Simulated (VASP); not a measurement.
# CaAg2Ge2 (I4/mmm) in VASP: single point with PBEsol

Aim: the single point of CaAg2Ge2 with PBEsol.

All numbers are computed with VASP 6.6.1; they aren't measurements. Logs are shortened: lines on timing, memory, paths and dates and some standing lists are left out, and cuts for length are marked.

### 1 The cell of the first run

The structure is tetragonal, space group I4/mmm (No. 139). The conventional cell has a = 4.228 Å, b = 4.228 Å, c = 10.605 Å, α = 90.00°, β = 90.00°, γ = 90.00°. Ca (site symmetry 4/mmm) has 10 Ge at 3.21 to 4.12 Å and 8 Ag at 3.39 Å and 4 Ca at 4.23 Å within 4.3 Å. Ag (site symmetry -4m2) has 4 Ge at 2.58 Å and 4 Ag at 2.99 Å and 4 Ca at 3.39 Å within 3.4 Å. Within 3.3 Å of Ge (site symmetry 4mm) lie 1 Ge at 2.36 Å and 4 Ag at 2.58 Å and 4 Ca at 3.21 Å.

### 2 Single point, PBEsol (equal strain along all axes, cell held: -1.5 %, then relaxed in part)

The input, INCAR:

```
ALGO = Fast
EDIFF = 1E-6
ENCUT = 520
GGA = PS
ISIF = 2
ISMEAR = 0
LASPH = T
LCHARG = F
LREAL = F
LWAVE = F
NBANDS = 71
NELM = 60
PREC = Accurate
SIGMA = 0.1
```

The input, KPOINTS:

```
k-points
0
Gamma
  8 8 4
```

The input, POSCAR:

```
CaAg2Ge2
1.0
    4.2278921313      0.0000000000      0.0000000000
    0.0000000000      4.2278921313      0.0000000000
    0.0000000000      0.0000000000     10.6051458532
Ca Ag Ge
2 4 4
Direct
    0.0000000000      0.0000000000      0.0000000000
    0.5000000000      0.5000000000      0.5000000000
    0.0000000000      0.5000000000      0.2500000000
    0.5000000000      0.0000000000      0.2500000000
    0.5000000000      0.0000000000      0.7500000000
    0.0000000000      0.5000000000      0.7500000000
    0.0000000000      0.0000000000      0.3889553075
    0.5000000000      0.5000000000      0.1110446925
    0.5000000000      0.5000000000      0.8889553075
    0.0000000000      0.0000000000      0.6110446925
```

Potentials or basis: VASP PAW PBE potentials, release 64 (Ca_sv, Ag, Ge_d).

Launch:

```console
> cat potpaw_PBE.64/Ca_sv/POTCAR potpaw_PBE.64/Ag/POTCAR potpaw_PBE.64/Ge_d/POTCAR > POTCAR
> mpirun -np 1 vasp_std > vasp.out
```

OUTCAR:

```text
EDIFF = 1E-6
   ENCUT = 520
   GGA = PS
   ISIF = 2
   ISMEAR = 0
   LASPH = T
   LREAL = F
   NELM = 60
   PREC = Accurate

 ion  position               nearest neighbor table
   1  0.000  0.000  0.000-   3 3.39   4 3.39   5 3.39   6 3.39   3 3.39   6 3.39   4 3.39   5 3.39

   2  0.500  0.500  0.500-   3 3.39   4 3.39   5 3.39   6 3.39   4 3.39   5 3.39   3 3.39   6 3.39

   3  0.000  0.500  0.250-   7 2.58   8 2.58   7 2.58   8 2.58   4 2.99   4 2.99   4 2.99   4 2.99
                             2 3.39   1 3.39   2 3.39   1 3.39
   4  0.500  0.000  0.250-   7 2.58   8 2.58   8 2.58   7 2.58   3 2.99   3 2.99   3 2.99   3 2.99
                             1 3.39   2 3.39   2 3.39   1 3.39
   5  0.500  0.000  0.750-   9 2.58  10 2.58   9 2.58  10 2.58   6 2.99   6 2.99   6 2.99   6 2.99
                             1 3.39   2 3.39   2 3.39   1 3.39
   6  0.000  0.500  0.750-   9 2.58  10 2.58  10 2.58   9 2.58   5 2.99   5 2.99   5 2.99   5 2.99
                             2 3.39   1 3.39   2 3.39   1 3.39
   7  0.000  0.000  0.389-  10 2.36   4 2.58   3 2.58   3 2.58   4 2.58
   8  0.500  0.500  0.111-   9 2.36   4 2.58   3 2.58   4 2.58   3 2.58
   9  0.500  0.500  0.889-   8 2.36   6 2.58   5 2.58   5 2.58   6 2.58
  10  0.000  0.000  0.611-   7 2.36   6 2.58   5 2.58   6 2.58   5 2.58

  LATTYP: Found a simple tetragonal cell.
 ALAT       =     4.2278921313
 C/A-ratio  =     2.5083766387

  Lattice vectors:

 A1 = (   4.2278921313,   0.0000000000,   0.0000000000)
 A2 = (   0.0000000000,   4.2278921313,   0.0000000000)
 A3 = (   0.0000000000,   0.0000000000,  10.6051458532)

Analysis of symmetry for initial positions (statically):
=====================================================================
 Subroutine PRICEL returns following result:

  LATTYP: Found a body centered tetragonal cell.
 ALAT       =     4.2278921313
 C/A-ratio  =     2.5083766387

  Lattice vectors:

 A1 = (  -2.1139460656,   2.1139460656,   5.3025729266)
 A2 = (   2.1139460656,  -2.1139460656,   5.3025729266)
 A3 = (   2.1139460656,   2.1139460657,  -5.3025729266)

   2 primitive cells build up your supercell.

 Routine SETGRP: Setting up the symmetry group for a
 simple tetragonal supercell.

 Subroutine GETGRP returns: Found 16 space group operations
 (whereof 16 operations were pure point group operations)
 out of a pool of 16 trial point group operations.

The static configuration has the point symmetry D_4h.

Analysis of symmetry for dynamics (positions and initial velocities):
=====================================================================
 Subroutine PRICEL returns following result:

  LATTYP: Found a body centered tetragonal cell.
 ALAT       =     4.2278921313
 C/A-ratio  =     2.5083766387

  Lattice vectors:

 A1 = (  -2.1139460656,   2.1139460656,   5.3025729266)
 A2 = (   2.1139460656,  -2.1139460656,   5.3025729266)
 A3 = (   2.1139460656,   2.1139460657,  -5.3025729266)

   2 primitive cells build up your supercell.

 Routine SETGRP: Setting up the symmetry group for a
 simple tetragonal supercell.

 Subroutine GETGRP returns: Found 16 space group operations
 (whereof 16 operations were pure point group operations)
 out of a pool of 16 trial point group operations.

The dynamic configuration has the point symmetry D_4h.

 Subroutine INISYM returns: Found 16 space group operations
 (whereof 16 operations are pure point group operations),
 and found     2 'primitive' translations

----------------------------------------------------------------------------------------

                                     Primitive cell

  volume of cell :      94.7839

  direct lattice vectors                    reciprocal lattice vectors
    -2.113946066  2.113946066  5.302572927     0.000000000  0.236524483  0.094293847
     2.113946066 -2.113946066  5.302572927     0.236524483  0.000000000  0.094293847
     2.113946066  2.113946066 -5.302572927     0.236524483  0.236524483 -0.000000000

  length of vectors
     6.087266676  6.087266676  6.087266676     0.254627494  0.254627494  0.334496132

  position of ions in fractional coordinates (direct lattice)
     0.000000000  0.000000000  0.000000000
     0.750000000  0.250000000  0.500000000
     0.250000000  0.750000000  0.500000000
     0.388955307  0.388955307  1.000000000
     0.611044693  0.611044693  1.000000000

  ion indices of the primitive-cell ions
   primitive index   ion index
                 1           1
                 2           3
                 3           4
                 4           7
                 5          10

----------------------------------------------------------------------------------------

 KPOINTS: k-points

Automatic generation of k-mesh.
 Grid dimensions read from file:
 generate k-points for:    8    8    4

 Generating k-lattice:

  Cartesian coordinates                     Fractional coordinates (reciprocal lattice)
     0.029565560  0.000000000  0.000000000     0.125000000  0.000000000  0.000000000
     0.000000000  0.029565560  0.000000000     0.000000000  0.125000000  0.000000000
     0.000000000  0.000000000  0.023573462     0.000000000  0.000000000  0.250000000

  Length of vectors
     0.029565560  0.029565560  0.023573462

  Shift w.r.t. Gamma in fractional coordinates (k-lattice)
     0.000000000  0.000000000  0.000000000

 Subroutine IBZKPT returns following result:
 ===========================================

 Found     45 irreducible k-points:

 Following reciprocal coordinates:
            Coordinates               Weight
  0.000000  0.000000  0.000000      1.000000
  0.125000  0.000000  0.000000      4.000000
  0.250000  0.000000  0.000000      4.000000
  0.375000  0.000000  0.000000      4.000000
  0.500000  0.000000  0.000000      2.000000
  0.125000  0.125000  0.000000      4.000000
[... 16 lines left out ...]
  0.375000  0.125000  0.250000     16.000000
  0.500000  0.125000  0.250000      8.000000
 [... further k-points ...]
   k-points           NKPTS =     45   k-points in BZ     NKDIM =     45   number of bands    NBANDS=     71
   number of dos      NEDOS =    301   number of ions     NIONS =     10
   total plane-waves  NPLWV =  81920
   dimension x,y,z NGX =    32 NGY =   32 NGZ =   80
   dimension x,y,z NGXF=    64 NGYF=   64 NGZF=  160
   ions per type =               2   4   4
   NGX,Y,Z   is equivalent  to a cutoff of  12.58, 12.58, 12.54 a.u.
   NGXF,Y,Z  is equivalent  to a cutoff of  25.17, 25.17, 25.08 a.u.
 SYSTEM =  unknown system
   PREC   = accura    normal or accurate (medium, high low for compatibility)
   ISTART =      0    job   : 0-new  1-cont  2-samecut
   ICHARG =      2    charge: 1-file 2-atom 10-const
   ISPIN  =      1    spin polarized calculation?
   LNONCOLLINEAR =      F non collinear calculations
   LSORBIT =      F    spin-orbit coupling
   LASPH  =      T    aspherical Exc in radial PAW
   ENCUT  =  520.0 eV  38.22 Ry    6.18 a.u.   7.86  7.86 19.72*2*pi/ulx,y,z
   NELM   =     60;   NELMIN=  2; NELMDL= -5     # of ELM steps
   EDIFF  = 0.1E-05   stopping-criterion for ELM
   LREAL  =      F    real-space projection
   EDIFFG = 0.1E-04   stopping-criterion for IOM
   NSW    =      0    number of steps for IOM
   IBRION =     -1    ionic relax: 0-MD 1-quasi-New 2-CG
   NFREE  =      0    steps in history (QN), initial steepest desc. (CG)
   ISIF   =      2    stress and relaxation
   ISYM   =      2    0-nonsym 1-usesym 2-fastsym
   POTIM  = 0.5000    time-step for ionic-motion
   TEBEG  =    0.0;   TEEND  =   0.0 temperature during run
   PSTRESS=    0.0 pullay stress
   NELECT =     120.0000    total number of electrons
   NUPDOWN=      -1.0000    fix difference up-down
   EMIN   =  10.00;   EMAX   =-10.00  energy-range for DOS
   EFERMI =   0.00;   METHOD = LEGACY
   ISMEAR =     0;   SIGMA  =   0.10  broadening in eV -4-tet -1-fermi 0-gaus
   EFERMI_NEDOS =   21; number of points for ismear=-14 and -15
   IALGO  =     68    algorithm
   IMIX   =      4    mixing-type and parameters
     AMIX     =   0.40;   BMIX     =  1.00
     AMIX_MAG =   1.60;   BMIX_MAG =  1.00
  volume/ion in A,a.u.               =      18.96       127.93
  Fermi-wavevector in a.u.,A,eV,Ry     =   1.405660  2.656313 26.883498  1.975881
  Thomas-Fermi vector in A             =   2.528099
   LORBIT       =      0    0 simple, 1 ext, 2 COOP (PROOUT), +10 PAW based schemes
   GGA     = PS    functional components
   LHFCALC =     F    Hartree Fock is set to
   AEXX    =    0.0000 exact exchange contribution
   IVDW    =     0    specifies the selected vdW correction
   LEPSILON=     F    determine dielectric tensor
   LRPA    =     F    only Hartree local field effects (RPA)
 non-spin polarized calculation
 RMM-DIIS sequential band-by-band and
 Gauss-broadening in eV      SIGMA  =   0.10
  energy-cutoff  :      520.00
  volume of cell :      189.57
 maximum number of plane-waves:      5130
 NGX is ok and might be reduce to    32
   NGX = 15   NGY = 15   NGZ = 39

 number of electron     120.0000014 magnetization

 Free energy of the ion-electron system (eV)
  ---------------------------------------------------
  ext. energy  EPLUGINS =         0.00000000
  ---------------------------------------------------
  free energy    TOTEN  =       -40.61113939 eV

  energy without entropy =      -40.59270581  energy(sigma->0) =      -40.60192260

 E-fermi :   6.8194     XC(G=0): -11.3305

 val. band max:        6.8014588316   @ k =   0.2500   0.1250   0.5000
 cond. band min:       6.8332874886   @ k =   0.1250   0.0000   0.2500
 fundamental gap:      0.0318286570
 Fermi energy:         6.8193644793

 k-point     1 :       0.0000    0.0000    0.0000
  band No.  band energies     occupation
      1     -33.8903      2.00000
      2     -33.8902      2.00000
      3     -17.7125      2.00000
      4     -17.7122      2.00000
      5     -17.5995      2.00000
      6     -17.5995      2.00000
[... 63 lines left out ...]
     70      10.6226      0.00000
     71      10.9813      0.00000
[... 1700 lines left out ...]
     70      10.9950      0.00000
     71      11.1312      0.00000

 [... further k-points ...]
[... 5 lines left out ...]
  --------------------------------------------------------------------------------------
  -------------------------------------------------------------------------------------
  Total        4.3748242      4.3748242      5.0996015      0.0000000     -0.0000000      0.0000000
  in kB       36.9748776     36.9748776     43.1005073      0.0000000     -0.0000000      0.0000000
  external PRESSURE =      39.0167542 kB  Pullay stress =       0.0000000 kB

 VOLUME and BASIS-vectors are now :
 -----------------------------------------------------------------------------
  energy-cutoff  :      520.00
  volume of cell :      189.57
      direct lattice vectors                 reciprocal lattice vectors
     4.227892131  0.000000000  0.000000000     0.236524483  0.000000000  0.000000000
     0.000000000  4.227892131  0.000000000     0.000000000  0.236524483  0.000000000
     0.000000000  0.000000000 10.605145853     0.000000000  0.000000000  0.094293847

 POSITION                                       TOTAL-FORCE (eV/Angst)
 -----------------------------------------------------------------------------------
      0.00000      0.00000      0.00000        -0.000000     -0.000000      0.000000
      2.11395      2.11395      5.30257        -0.000000     -0.000000      0.000000
      0.00000      2.11395      2.65129        -0.000000      0.000000      0.000000
      2.11395      0.00000      2.65129         0.000000      0.000000     -0.000000
      2.11395      0.00000      7.95386        -0.000000      0.000000      0.000000
      0.00000      2.11395      7.95386        -0.000000     -0.000000      0.000000
      0.00000      0.00000      4.12493         0.000000      0.000000      0.007491
      2.11395      2.11395      1.17765        -0.000000     -0.000000     -0.007491
      2.11395      2.11395      9.42750         0.000000     -0.000000      0.007491
      0.00000      0.00000      6.48022        -0.000000      0.000000     -0.007491
 -----------------------------------------------------------------------------------
    total drift:                                0.000000      0.000000     -0.000000

  FREE ENERGIE OF THE ION-ELECTRON SYSTEM (eV)
  ---------------------------------------------------
  free  energy   TOTEN  =       -40.6111393878 eV

  energy  without entropy=      -40.5927058087  energy(sigma->0) =      -40.60192260
```

It took 70 min on 1 thread of Intel Xeon 8259CL, shared host; peak memory 0.61 GiB.

What came out:

- Free energy: -40.6111 eV
- Pressure: 3.9 GPa
- Largest force: 0.007 eV/Å
- Band gap on the k mesh: zero (bands 60 and 61 overlap by 2.61 eV)

Forces on the atoms (eV/Å):
```
Ca   0.000  0.000  0.000
Ca   0.000  0.000  0.000
Ag   0.000  0.000  0.000
Ag   0.000  0.000  0.000
Ag   0.000  0.000  0.000
Ag   0.000  0.000  0.000
Ge   0.000  0.000  0.007
Ge   0.000  0.000 -0.007
Ge   0.000  0.000  0.007
Ge   0.000  0.000 -0.007
```

Caveat: the cell differs from its parent crystal (equal strain along all axes, cell held: -1.5 %, then relaxed in part); the cell stands under pressure; the PAW data sets were made with another functional, which shifts forces and pressure a little.

The gap in the log of VASP goes by the Fermi energy; the results here count the filled bands.